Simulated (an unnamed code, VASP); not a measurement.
**Cross-check of Zn14S13 (Zn_S) between VASP and the unnamed code**

Aim: how closely do two programs agree when they are given the same cell, functional and k mesh? Of the first pair: The structure shown is the start of the unnamed-code relaxation below; VASP solves that cell, so the two are compared at the walk's first step.

Method: plane waves, with VASP 6.6.1 beside it; r2SCAN, in the unnamed code.

## (1) The starting structure

The cell holds 54 atoms: 28 Zn and 26 S. Its edges and angles: a = 11.435 Å, b = 11.435 Å, c = 11.435 Å, α = 60.0°, β = 60.0°, γ = 60.0°. It derives from ZnS (ZnS (F-43m)). Nearest the centre at fractional (0.250, 0.583, 0.583): Zn6 at 0.05 Å, Zn16 at 2.29 Å, Zn18 at 2.30 Å, Zn19 at 2.35 Å, Zn10 at 2.35 Å, S35 at 3.76 Å, S34 at 3.78 Å, S41 at 3.79 Å. The cell carries charge +2.

Structure file:

```xyz
54
Lattice="0.0000 8.0855 8.0855 8.0855 0.0000 8.0855 8.0855 8.0855 0.0000" Properties=species:S:1:pos:R:3 pbc="T T T"
Zn   16.1260    8.0875    8.0635
Zn    2.7020    2.6950    0.0490
Zn    5.4350   13.4695    8.1085
Zn   10.7615    8.0815    2.7410
Zn    5.4380   10.7675   10.7835
Zn    9.4770    6.7370    6.7610
Zn    8.0510   13.4415   10.7675
Zn   13.4555    8.0975    5.4340
Zn    8.1130   10.7555   13.5095
Zn   10.7900   13.4955   13.4305
Zn    8.0855   10.7325    2.6830
Zn   10.7575    5.4250   10.7535
Zn   13.4655    8.1300   10.8005
Zn   10.7345   10.7795    5.4100
Zn    5.4290    5.3740    5.4180
Zn    8.1030    8.0510    5.4220
Zn    5.4370    2.6770    8.0800
Zn    8.1310    5.4080    8.0930
Zn   10.7490    8.1200    8.1020
Zn    8.0745    5.3940   13.4275
Zn   10.7585    8.1300   13.4755
Zn   13.4845   10.8270   13.4925
Zn   10.7825   13.4485    8.1270
Zn    5.3980    8.1340    8.0750
Zn    8.0920   10.8270    8.1040
Zn    5.4370    5.4040   10.7720
Zn    8.1330    8.1010   10.7840
Zn   10.7840   10.7700   10.8290
S     4.0160    4.0620    4.0800
S     6.7680    6.7010    4.0280
S     9.4070    9.4750    4.0350
S     6.6960    4.0630    6.7560
S    12.1300    9.4830    6.7310
S     9.3920    4.0640    9.4130
S    12.0990    6.7300    9.3940
S    14.8040    9.4560    9.4730
S     3.9950    6.7320    6.7240
S     6.7450    9.4190    6.6910
S     9.4760   12.1170    6.7610
S     6.7580    6.7580    9.4740
S     9.3970    9.4390    9.3990
S    12.1220   12.1760    9.4190
S     9.4590    6.7590   12.1650
S    12.0920    9.4380   12.1630
S    14.8620   12.1290   12.1600
S     4.0920    9.4240    9.4370
S     6.7290   12.0910    9.4010
S     9.4440   14.7960    9.4740
S     6.7420    9.3970   12.1630
S     9.4720   12.1130   12.1560
S    12.1330   14.8670   12.1050
S     9.3940    9.4390   14.8540
S    12.1410   12.1170   14.7760
S    14.7820   14.8500   14.8180
```

## (2) the unnamed code: relaxation, r2SCAN

The unnamed code runs on its PAW soft_1 files.

The two programs are compared at the cell with which this relaxation starts, whose forces are those of its first step.

input.yaml reads:

```yaml
crystal:
  lattice:
    - [0.0, 2.69516126, 2.69516126]
    - [2.69516126, 0.0, 2.69516126]
    - [2.69516126, 2.69516126, 0.0]
  atoms:
    - { symbol: Zn, position: [0.0, 0.0, 0.0] }
    - { symbol: S, position: [0.75, 0.75, 0.75] }
  supercell: [3, 3, 3]
  defects: [{ substitution: { at: 9, symbol: Zn } }]
total_charge: 2
basis:
  ecutwfc: 500
  xc_grid: 2
hamiltonian:
  xc: r2scan
  pseudopotentials: { kind: paw, paw: { folder: soft_1 } }
kpoints:
  mp_grid: { grid: [1, 1, 1], shift: [0.25, 0.25, 0.25] }
scf:
  occupations: { method: fixed }
  max_iter: 100
output:
  forces: true
  charged_corrections:
    epsilon: 6.09
    static_epsilon: 9.21
    defect_position: [0.25, 0.583333, 0.583333]
relax:
  f_tol: 0.02
  max_steps: 60
  random_displacement: { amplitude: 0.05, seed: 5137 }
checkpoint:
  write: "../qp2.relax.run"
  compress: false
  write_wavefunctions: true
  write_every: 100000
```

Run with:

```console
$ dft run input.yaml --threads 32 --pin off --max-ram 84787MiB --backend cuda --events-out ev --progress --plain --runs-dir out --max-vram 78GiB
```

Numbers of over 12 decimals in the logs are rounded to 6 here.

The program printed:

```text
Engine: dft, aarch64-unknown-linux-gnu
Pseudopotentials: kind: paw
Pseudopotential: Zn, paw, valence charge 12, recommended cutoff 500 eV (meta_gga), soft_1/Zn.paw
Pseudopotential: S, paw, valence charge 6, recommended cutoff 500 eV (meta_gga), soft_1/S.paw
Functional definition: r2SCAN
  parameter k0 = 0.174
  parameter k1 = 0.065
  parameter a1 = 4.9479
  exchange = r2scan_x(k0 = k0, k1 = k1, a1 = a1)
  correlation = r2scan_c
[...]
Crystal: 54 atoms, lattice volume = 1057.178 Å³
Basis set: ecut = 500 eV, 26813 PW (Γ), exchange–correlation on 180×180×180 points (8 copies of the dense FFT grid, shifted against one another)
Bands: 299, of which v1, the nominal top of the filled ones, is band 245 counted from 1 (244 counted from 0)
Symmetry: 1 space group operations
k-points: 1
Non-local potential: Zn, projectors of the file, l = 0: 2, l = 1: 2, l = 2: 3, l = 3: 1
Non-local potential: S, projectors of the file, l = 0: 2, l = 1: 2, l = 2: 1
PAW form: soft (Blöchl's): semilocal exchange-correlation on the pseudo side does not see the compensation charge
PAW frozen core: Zn, regenerated for the run's functional (the file was generated under x = pbe(κ = 0.804, μ = 0.219515), c = pbe(β = 0.066725))
PAW frozen core: S, regenerated for the run's functional (the file was generated under x = pbe(κ = 0.804, μ = 0.219515), c = pbe(β = 0.066725))
PAW one-centre angular grid: Zn, 590 points (default); XC on 160 Gauss nodes
PAW one-centre angular grid: S, 302 points (default); XC on 160 Gauss nodes
Initial density: superposition of atomic densities (chi_scale 0.1, normalization cell, long waves kept (reshape's long-wave potential 0.31 eV rms))
Initial wavefunctions: pseudopotential atomic-orbital guess
[...]
Functional: x = r2scan, c = r2scan; τ floored in thin density (d = 2e-4 eV/Å³)
SCF iter   1: F=—  HF=-116733.346111 eV  |Δ(HF+E_count)|=         —  Δρ=6.77e-2  dr2=2.63e1  dr2_τ=3.46e-1  Hψ=1090
preconditioner: auto → Resta (q_TF=auto, 2.400 Å⁻¹)  ε∞=5.4  [insulator: Δε(μ)=0.922 eV  Ē_g=12.073 eV  n_scr=258 (ndim 8)  ℏωp=25.3 eV  f_vac=0.000  ε∞_Penn≈5.4]
SCF iter   2: F=—  HF=-116728.435030 eV  |Δ(HF+E_count)|=    4.91e0  Δρ=1.83e-2  dr2=3.19e0  dr2_τ=6.33e-2  Hψ=552
[...]
SCF iter  10: F=-116728.371271 eV  HF=-116728.371271 eV  |Δ(HF+E_count)|=   7.36e-6  Δρ=1.78e-5  dr2=1.73e-6  dr2_τ=5.93e-8  Hψ=1179
SCF 1 converged in 10 iterations: F = -116728.371271 eV  dr2 = 1.73e-6
  greatest PAW one-centre occupation: 0.984 electrons in one spin orbital (limit 2), on the Zn atom at site 28 (counted from 0), in its partial waves of l = 2
relax step   1: F+E_penalty+E_count = -116728.37127067 eV  Δ(F+E_penalty+E_count) = +0.000e0 eV  max|allowed force component| = 1.788e0 eV/Å  Δτ_max = 0.0000 Å  (10 SCF iters, dr2 threshold 1.00e-5 eV, accepted)
[...]
relax step   2: F+E_penalty+E_count = -116729.73962357 eV  Δ(F+E_penalty+E_count) = -1.368e0 eV  max|allowed force component| = 1.044e0 eV/Å  Δτ_max = 0.1342 Å  (6 SCF iters, dr2 threshold 1.00e-4 eV, accepted)
[...]
relax step   3: F+E_penalty+E_count = -116730.51068866 eV  Δ(F+E_penalty+E_count) = -7.711e-1 eV  max|allowed force component| = 2.926e-1 eV/Å  Δτ_max = 0.2000 Å  (7 SCF iters, dr2 threshold 6.82e-5 eV, accepted)
[...]
relax step   4: F+E_penalty+E_count = -116730.61145600 eV  Δ(F+E_penalty+E_count) = -1.008e-1 eV  max|allowed force component| = 8.318e-2 eV/Å  Δτ_max = 0.1655 Å  (8 SCF iters, dr2 threshold 6.72e-6 eV, accepted)
[...]
relax step   5: F+E_penalty+E_count = -116730.62001610 eV  Δ(F+E_penalty+E_count) = -8.560e-3 eV  max|allowed force component| = 4.108e-2 eV/Å  Δτ_max = 0.0344 Å  (8 SCF iters, dr2 threshold 5.43e-7 eV, accepted)
[...]
relax step   6: F+E_penalty+E_count = -116730.62137209 eV  Δ(F+E_penalty+E_count) = -1.356e-3 eV  max|allowed force component| = 4.926e-3 eV/Å  Δτ_max = 0.0093 Å  (7 SCF iters, accepted)
[...]
NSCF: frozen V_eff on 1 k-points
the band table was solved once a step of the walk had ended and its energy, with any forces and stress, was formed, with the checks that follow a solve (1503 applications of the Hamiltonian). They found nothing against the state; the energy, forces and stress were not computed again (output.eigenvalues in the input reference)
[...]
iter 1 solved again at ethr=1.02e-11 eV; its pass at ethr=3.10e-3 eV (dr2=4.98e-8 eV) is discarded
SCF iter   1: F=—  HF=-116730.621372 eV  |Δ(HF+E_count)|=         —  Δρ=2.69e-6  dr2=4.74e-8  dr2_τ=1.78e-9  Hψ=1074
[...]
SCF iter   2: F=-116730.621372 eV  HF=-116730.621372 eV  |Δ(HF+E_count)|=   1.48e-8  Δρ=1.19e-6  dr2=1.17e-8  dr2_τ=2.59e-10  Hψ=1012
SCF 7 converged in 2 iterations: F = -116730.621372 eV  dr2 = 1.17e-8
[...]
NSCF: frozen V_eff on 1 k-points
the band table was solved once a step of the walk had ended and its energy, with any forces and stress, was formed, with the checks that follow a solve (1095 applications of the Hamiltonian). They found nothing against the state; the energy, forces and stress were not computed again (output.eigenvalues in the input reference)
SCF converged after 2 iterations
Free energy (F): -116730.621372 eV
Harris-Foulkes:  -116730.621372 eV  (|F-HF|=6.75e-9)
Internal energy: -116730.621372 eV  (E = F + TS)
E sigma→0 (E₀):  -116730.621372 eV
Fermi energy:    5.540274 eV
--- Per-component energies (eV) ---
  E_band       = -42.442467
  E_kinetic    = 6825.479977
  E_local      = -63227.362993  (includes V_loc(G=0)·N_el)
  E_nonlocal   = 24015.468038
  E_hartree    = 24177.439663
  E_xc         = -4124.386145
  E_vxc        = -3730.091523  (∫ρ·V_xc dr)
  E_paw        = -69689.403165  (= ΣΔE_a)
  E_vpaw       = -12462.323687  (= ΣTr[D̂ρ^β])
  E_aug_tail   = 0.001985  (compensation charges beyond the density's cutoff)
  E_vtau       = 181.503177  (kinetic-family band-sum trace: ∫τ·v_τ [+ j·A + Jᵃ·Aᵃ] dr)
  E_ewald      = -34699.891527
  E_core_change = -7.967207  (= ΣΔE_core)
  E_smearing   = -0.000000  (= −TS)
  E_closure    = 0.000000  (closes the sum)
  E_deformation_potential = 23.837726  (in the stress; not in F)
  Σ components = -116730.621372   (vs F -116730.621372, Δ=0.00e0)
--- Forces (eV/Å), atoms counted from 1 ---
  atom   1  Zn    -0.00086034     0.00028080    -0.00007507
  atom   2  S     -0.00066203     0.00004838     0.00043649
  atom   3  Zn     0.00104885     0.00055664     0.00037416
  atom   4  S      0.00090772     0.00052667     0.00161868
  atom   5  Zn    -0.00071422    -0.00152644    -0.00119606
  atom   6  S      0.00308203     0.00024099     0.00105354
  [... 48 more lines of this table ...]
  max |Σ_I F_I| component: 1.13e-3 eV/Å
--- Charged-cell corrections in eV (Makov–Payne, q = +2.000 e, ε = 9.210) ---
  F (periodic)     = -116730.621372  (uncorrected; the corrections below are reported, never added to it)
  E_corr1          = +0.886569  (monopole, q²α_M/2εL)
  F Makov-Payne    = -116729.734803  (F + E_corr1; no measured alignment; for a localised charge, not one spread in a band: unchecked)
  no potential alignment in this run, which stands beside a crystal: run the host's input off dft write-host-input, and read the two finished runs by dft place-levels (neither reads a slab, a wire or a sheet, whose cell leaves a vacuum)
--- Band table (eV) ---
  k-point 0: bands = ["-8.0567", "-7.6953", "-7.5469", "-7.5468", "-7.4455", "-7.4455", "-7.4159", "-7.3207", "-7.3149", "-7.3148", "-7.2358", "-7.1495", "-7.1044", "-7.1043", "-7.0642", "-7.0455", "-
--- Relaxed structure (6 steps of the walk, 6 accepted, 0 SCFs on fresh bases) ---
  F+E_penalty+E_count = -116730.62137209 eV   max|allowed force component| = 4.926e-3 eV/Å
  atoms:
    - { symbol: Zn, position: [0.000235834, 0.000248255, 3.160211047597056e-5] }
    - { symbol: S, position: [0.250150, 0.250400, 0.250215] }
    - { symbol: Zn, position: [-0.00232956, 0.00179012, 0.330289] }
    - { symbol: S, position: [0.249028, 0.250723, 0.581681] }
    - { symbol: Zn, position: [-0.00229501, 0.001733, 0.670590] }
    - { symbol: S, position: [0.249396, 0.250986, 0.919185] }
  [... 48 more lines of this table ...]
```

Run time: 6.4 s. Hardware: 1 × NVIDIA GB200 (shared by up to 2 runs) with 32 threads of Arm Neoverse V2, shared host; peak memory 1.9 GiB.

In the SCF lines HF is the Harris–Foulkes energy and dr2 the Hartree energy of the density residual, in eV; the loop may stop once dr2 is under the threshold and the program's other checks hold. Hψ counts applications of the Hamiltonian.

## (3) VASP: single point, r2SCAN, start cell, pair 1

The same cell, functional and mesh now go to VASP, with its own data sets.

Lines of VASP's logs that name or quote its potential files are left out.

INCAR reads:

```
SYSTEM = Zn14S13
PREC = Accurate
ENCUT = 440
EDIFF = 1E-06
NELM = 120
ISMEAR = 0
SIGMA = 0.01
LREAL = Auto
ALGO = Normal
METAGGA = R2SCAN
LASPH = .TRUE.
NELECT = 490
NBANDS = 288
LORBIT = 11
LWAVE = .FALSE.
LCHARG = .FALSE.
ISIF = 2
ISYM = 0
GGA_COMPAT = .FALSE.
EFERMI = MIDGAP
LMIXTAU = .TRUE.
NCORE = 2
```

POSCAR reads:

```
Zn14S13
1.0
    0.0000000000      8.0854837747      8.0854837747
    8.0854837747      0.0000000000      8.0854837747
    8.0854837747      8.0854837747      0.0000000000
Zn S
28 26
Direct
    0.0015459805      0.9957330939      0.9987013764
    0.0025972472      0.0034629963      0.3307161420
    0.9982685019      0.0045761022      0.6676162058
    0.0037721923      0.3352304049      0.9957330939
    0.9964133253      0.3372710992      0.3352922442
    0.2486554987      0.5875344175      0.5845661350
    0.9991960902      0.3325094793      0.6632256213
    0.0046997806      0.6673688490      0.9967843606
    0.9988250548      0.6720067904      0.3313963734
    0.9978356273      0.6632256213      0.6712647197
    0.3296030360      0.0022262119      0.9977737881
    0.3352304049      0.9947436664      0.3357251187
    0.3379513306      0.9978356273      0.6675543666
    0.3373329384      0.3317674087      0.9958567723
    0.3316437303      0.3384460443      0.3330041931
    0.3320766048      0.3385078835      0.6636584958
    0.3289846439      0.6703371315      0.0021025334
    0.3320766048      0.6688529902      0.3367763854
    0.3384460443      0.6635966566      0.6658228685
    0.6645860841      0.9961041292      0.0025354080
    0.6707700060      0.9958567723      0.3347356912
    0.6700279354      0.9987013764      0.6690385079
    0.6674306882      0.3377039737      0.9958567723
    0.6685437941      0.3301595890      0.3374566168
    0.6702752922      0.3320147656      0.6687911510
    0.6640913704      0.6681727588      0.0042669061
    0.6648952802      0.6688529902      0.3370237423
    0.6687911510      0.6705226491      0.6632256213
    0.2551486166      0.2494594085      0.2472331966
    0.2449451455      0.2532316009      0.5838240644
    0.2537263146      0.2453161809      0.9181268811
    0.2549630990      0.5806084250      0.2475423927
    0.2525513695      0.5799281936      0.9202912537
    0.2526132087      0.9115719239      0.2500159615
    0.2489028555      0.9129323867      0.5834530291
    0.2550867774      0.9165190614      0.9144165279
    0.5850608488      0.2465529652      0.2475423927
    0.5791242838      0.2484081418      0.5858029194
    0.5814123349      0.2547775813      0.9171992928
    0.5858647586      0.5858647586      0.2499541223
    0.5838240644      0.5786295700      0.5835767075
    0.5858029194      0.5791242838      0.9201057361
    0.5853082056      0.9192399870      0.2506343537
    0.5880291313      0.9162717045      0.5792479622
    0.5829583153      0.9209714851      0.9171374536
    0.9133034220      0.2538499930      0.2522421734
    0.9129323867      0.2497686046      0.5824636016
    0.9168282575      0.2549012598      0.9131179043
    0.9163335437      0.5879672921      0.2458727338
    0.9150349201      0.5884001666      0.5830819938
    0.9176321673      0.5794953191      0.9210951636
    0.9213425204      0.9157769908      0.2460582515
    0.9122521553      0.9152204378      0.5863594724
    0.9205386106      0.9121284768      0.9160861868
```

KPOINTS reads:

```
Points of the shifted mesh
1
Reciprocal
 0.2500000000  0.2500000000  0.2500000000 1
```

The projector-augmented-wave data sets are Zn and S (PBE family, release 64).

Run with:

```console
$ mpirun -np 8 vasp_std
```

The program printed:

```text
[banner, memory and clock lines left out]
running    8 mpi-ranks, on    1 nodes
[...]
|                                                                             |
|               ----> ADVICE to this user running VASP <----                  |
|                                                                             |
|     You enforced a specific xc type in the INCAR file but a different       |
|     [... a line on the potential file left out ...]
|     I HOPE YOU KNOW WHAT YOU ARE DOING!                                     |
|                                                                             |

 LDA part: xc-table for (None), standard interpolation
 POSCAR, INCAR and KPOINTS ok, starting setup
[...]
entering main loop
       N       E                     dE             d eps       ncg     rms          rms(c)
DAV:   1     0.429856629001E+04    0.42986E+04   -0.19762E+05   576   0.190E+03
DAV:   2     0.343255319009E+03   -0.39553E+04   -0.38346E+04   576   0.489E+02
DAV:   3    -0.504493298186E+03   -0.84775E+03   -0.80357E+03   608   0.196E+02
DAV:   4    -0.588890712989E+03   -0.84397E+02   -0.83176E+02   640   0.617E+01
DAV:   5    -0.591397636368E+03   -0.25069E+01   -0.24964E+01   640   0.106E+01BRMIX: very serious problems
 the old and the new charge density differ
 old charge density:   492.00000 new  490.00000
    0.372E+01
DAV:   6    -0.544996161862E+03    0.46401E+02   -0.43801E+01   704   0.599E+01    0.317E+01
DAV:   7    -0.500558116596E+03    0.44438E+02   -0.22455E+01   592   0.128E+01    0.147E+01
DAV:   8    -0.515107373954E+03   -0.14549E+02   -0.11793E+01   664   0.199E+01    0.628E+00
DAV:   9    -0.507603253415E+03    0.75041E+01   -0.40765E+00   592   0.767E+00    0.329E+00
[...]
DAV:  23    -0.507940826708E+03    0.20035E-05   -0.56502E-07   312   0.378E-03    0.269E-03
DAV:  24    -0.507940825373E+03    0.13348E-05   -0.17084E-07   312   0.252E-03    0.177E-03
DAV:  25    -0.507940825971E+03   -0.59808E-06   -0.60007E-08   312   0.109E-03
   1 F= -.50794083E+03 E0= -.50794083E+03  d E =0.000000E+00
```

Parts of OUTCAR (step 3):

```text
  Total      -12.0853056    -11.8228350    -11.7834952     -3.5978183     -3.5820393     -2.3665252
  in kB      -18.3155597    -17.9177794    -17.8581590     -5.4525766     -5.4286632     -3.5865236
  external PRESSURE =     -18.0304994 kB  Pullay stress =       0.0000000 kB

 POSITION                                       TOTAL-FORCE (eV/Angst)
 -----------------------------------------------------------------------------------
     16.12597      8.08748      8.06348         0.236386     -0.236555      0.305041
      2.70200      2.69500      0.04900         0.065515     -0.317252     -0.277070
      5.43500     13.46948      8.10848        -0.144542      0.030474     -0.360625
     10.76148      8.08148      2.74100        -0.064566      0.166053     -0.657198
      5.43800     10.76748     10.78348        -0.403507     -0.002871      0.379930
      9.47700      6.73700      6.76100         0.070040     -0.178557     -0.207505
      8.05100     13.44148     10.76748         0.359577     -0.067768     -0.236169
     13.45548      8.09748      5.43400         0.104195      0.044252     -0.219610
      8.11300     10.75548     13.50948        -0.340519      0.005260     -0.143493
     10.79000     13.49548     13.43048         1.317736     -1.165279     -1.138378
      8.08548     10.73248      2.68300        -0.428806      0.441955      0.064153
     10.75748      5.42500     10.75348         0.090296     -0.223828      0.544278
     13.46548      8.13000     10.80048        -0.170795     -0.028758      0.085181
     10.73448     10.77948      5.41000         0.255215      0.383037     -0.181182
[...]
-----------------------------------------------------------------------------------
    total drift:                               -0.036769      0.038228      0.056642

  FREE ENERGIE OF THE ION-ELECTRON SYSTEM (eV)
  ---------------------------------------------------
  free  energy   TOTEN  =      -507.9408259711 eV

  energy  without entropy=     -507.9408259711  energy(sigma->0) =     -507.94082597

[... 3 further parts left out ...]
[key lines of the parts left out:]
E-fermi :   2.3496
```

The cell is charged against a uniform background.

The run ends at a pressure of -1.80 GPa, with forces up to 2.4 eV/Å.

## (4) Differences

Known differences besides the potentials themselves: VASP keeps PBE cores, the unnamed code makes them for the functional; fixed occupations in the unnamed code, narrow Gaussian smearing in VASP; the cutoff is 500 eV in the unnamed code and 440 eV in VASP (PREC = Accurate, projectors in real space). Total energies have different zeros and are not compared.

Forces on 7 of the 54 atoms, those with the largest forces and the largest differences (eV/Å; atoms numbered as in POSCAR):

```tsv
atom	unnamed code x, y, z	VASP x, y, z
Zn10	1.303, -1.135, -1.118	1.318, -1.165, -1.138
Zn16	-1.238, 1.158, -1.479	-1.255, 1.189, -1.496
Zn18	-1.788, -1.093, 1.045	-1.824, -1.123, 1.082
Zn19	1.560, 1.375, 1.115	1.579, 1.393, 1.145
S32	1.051, 0.173, -0.015	1.061, 0.162, -0.014
S42	0.437, -0.666, 0.550	0.439, -0.675, 0.553
S53	-0.523, 0.609, 0.693	-0.529, 0.616, 0.704
```

The forces differ by 9.7 meV/Å r.m.s., which is 2.0 % of the r.m.s. force of 0.492 eV/Å (both taken over all components). The cell carries a charge of +2 e against a uniform background, so its pressure also hangs on how the neutralising background is counted, and in a defect's cell a gap may be the spacing between its levels.

## (5) the unnamed code: relaxation, r2SCAN

This run makes the geometry at which the two programs are then compared.

The structure compared here is the end of the unnamed-code relaxation.

This is the run of step 2 again, met here at its other cell.

(Part 1 of 2 ends here.)

[Lines on the potential files, build, host, timing and source positions are cut from VASP's logs without a mark.]

[Logs are printed without paths, hosts, clocks, repeated set-up lines and the standing remarks that a program may print on its own settings, such as how far it seeks lower states.]

[Hosts, paths, dates, database ids (printed as entryN), source tags and the programs' standing remarks are cut or masked in the printed files.]

[VASP runs that did not converge can be left out without a line of their own.]
